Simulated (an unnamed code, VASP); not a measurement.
This is a calculation of BaTaCuO5 for the unnamed code.

Contents of input.yaml:

```yaml
crystal:
  lattice:
    - [3.727653305, 0.0, 0.0]
    - [0.0, 3.727653305, 0.0]
    - [0.0, 0.0, 8.9856003557]
  atoms:
    - { symbol: Ta, position: [0.0, 0.0, 0.708395] }
    - { symbol: Ba, position: [0.5, 0.5, 0.029303] }
    - { symbol: Cu, position: [0.0, 0.0, 0.275306] }
    - { symbol: O, position: [0.0, 0.0, 0.912297] }
    - { symbol: O, position: [0.0, 0.5, 0.235675] }
    - { symbol: O, position: [0.5, 0.0, 0.235675] }
    - { symbol: O, position: [0.0, 0.5, 0.66361] }
    - { symbol: O, position: [0.5, 0.0, 0.66361] }
hamiltonian:
  xc: pbe
  pseudopotentials: { kind: paw }
kpoints:
  mp_grid: { grid: [7, 7, 3] }
scf:
  occupations: { method: fermi_dirac, width: 0.05 }
output:
  forces: true
  stress: true
  eigenvalues: true
```

Potentials or basis: unnamed-code PAW.

Command:

```bash
$ dft run input.yaml --threads 4 --pin off --max-ram 10240MiB --backend cpu --events-out ev --progress --plain --runs-dir out
```

Question: Translate it to VASP 6.6.1. Potentials there: VASP PAW PBE potentials, release 64 (Ta_pv, Ba_sv, Cu, O).

Answer: As run (the cutoff follows the program's own potentials):

File INCAR:

```
SYSTEM = BaTaCuO5
ALGO     = Normal         ! electronic algorithm
EDIFF    = 1E-7           ! SCF threshold, eV
ENCUT    = 520            ! plane-wave cutoff, eV
GGA      = PE             ! functional
ISIF     = 2              ! what is computed and relaxed
ISMEAR   = -1             ! smearing method
LASPH    = .True.         ! aspherical terms in the spheres
LCHARG   = .False.        ! write CHGCAR
LREAL    = .False.        ! projectors in reciprocal space
LWAVE    = .False.        ! write WAVECAR
NBANDS   = 41             ! bands
NELM     = 80             ! most SCF steps
PREC     = Accurate       ! precision mode
SIGMA    = 0.05           ! smearing width, eV
```

KPOINTS

```
k-points
0
Gamma
  7 7 3
  0 0 0
```

Contents of POSCAR:

```
BaTaCuO5
1.0
    3.7276533050      0.0000000000      0.0000000000
    0.0000000000      3.7276533050      0.0000000000
    0.0000000000      0.0000000000      8.9856003557
Ta Ba Cu O
1 1 1 5
Direct
    0.0000000000      0.0000000000      0.7083950000
    0.5000000000      0.5000000000      0.0293030000
    0.0000000000      0.0000000000      0.2753060000
    0.0000000000      0.0000000000      0.9122970000
    0.0000000000      0.5000000000      0.2356750000
    0.5000000000      0.0000000000      0.2356750000
    0.0000000000      0.5000000000      0.6636100000
    0.5000000000      0.0000000000      0.6636100000
```

Potentials or basis: VASP PAW PBE potentials, release 64 (Ta_pv, Ba_sv, Cu, O).

Launch:

```sh
$ cat potpaw_PBE.64/Ta_pv/POTCAR potpaw_PBE.64/Ba_sv/POTCAR potpaw_PBE.64/Cu/POTCAR potpaw_PBE.64/O/POTCAR > POTCAR
$ mpirun -np 1 vasp_std > vasp.out
```

Both were run:

|  | VASP | unnamed code | unnamed code less VASP |
| --- | --- | --- | --- |
| gap on the k mesh at the Fermi level (eV) | none | none | - |
| pressure (GPa) | 8.7 | 7.2 | -1.46 |
| largest component of the traceless stress (GPa) | 2.64 | 2.43 | -0.211 |
| rms of the force components (eV/Å) | 0.313 | 0.265 | -0.0472 |

Atom by atom the forces differ by 0.075 eV/Å (rms over components). A gap of «none» marks a metal or a gap that the smearing closes. The two sets of potentials don't hold the same shells in valence.

Caveats: the run has no spin polarisation; semilocal functionals often make such compounds metallic where correlation or magnetic order opens a gap, which also shifts bond lengths; forces of over 1 eV/Å show positions far from the minimum, so gaps and moduli don't describe the material at rest; the pressure holds a Pulay correction of +0.5 GPa for the finite cutoff (unnamed code). Spin-orbit coupling is left out, which matters for the levels of Ba, Ta.

Time and hardware:

|  | unnamed code | VASP |
| --- | --- | --- |
| wall time | 4 s | not given |
| run on | 4 threads | 1 core |
| processor | Arm Neoverse V1 | Intel Xeon Platinum 8488C (Sapphire Rapids) |
| launch command | `dft run input.yaml --threads 4 --pin off --max-ram 10240MiB --backend cpu --events-out ev --progress --plain --runs-dir out` | `mpirun -np 1 vasp_std > vasp.out` |

Each run was timed once on a shared host, so it is rough. A time includes anything else that the run computed. The unnamed code was a development build. These times show the scale of the cost.
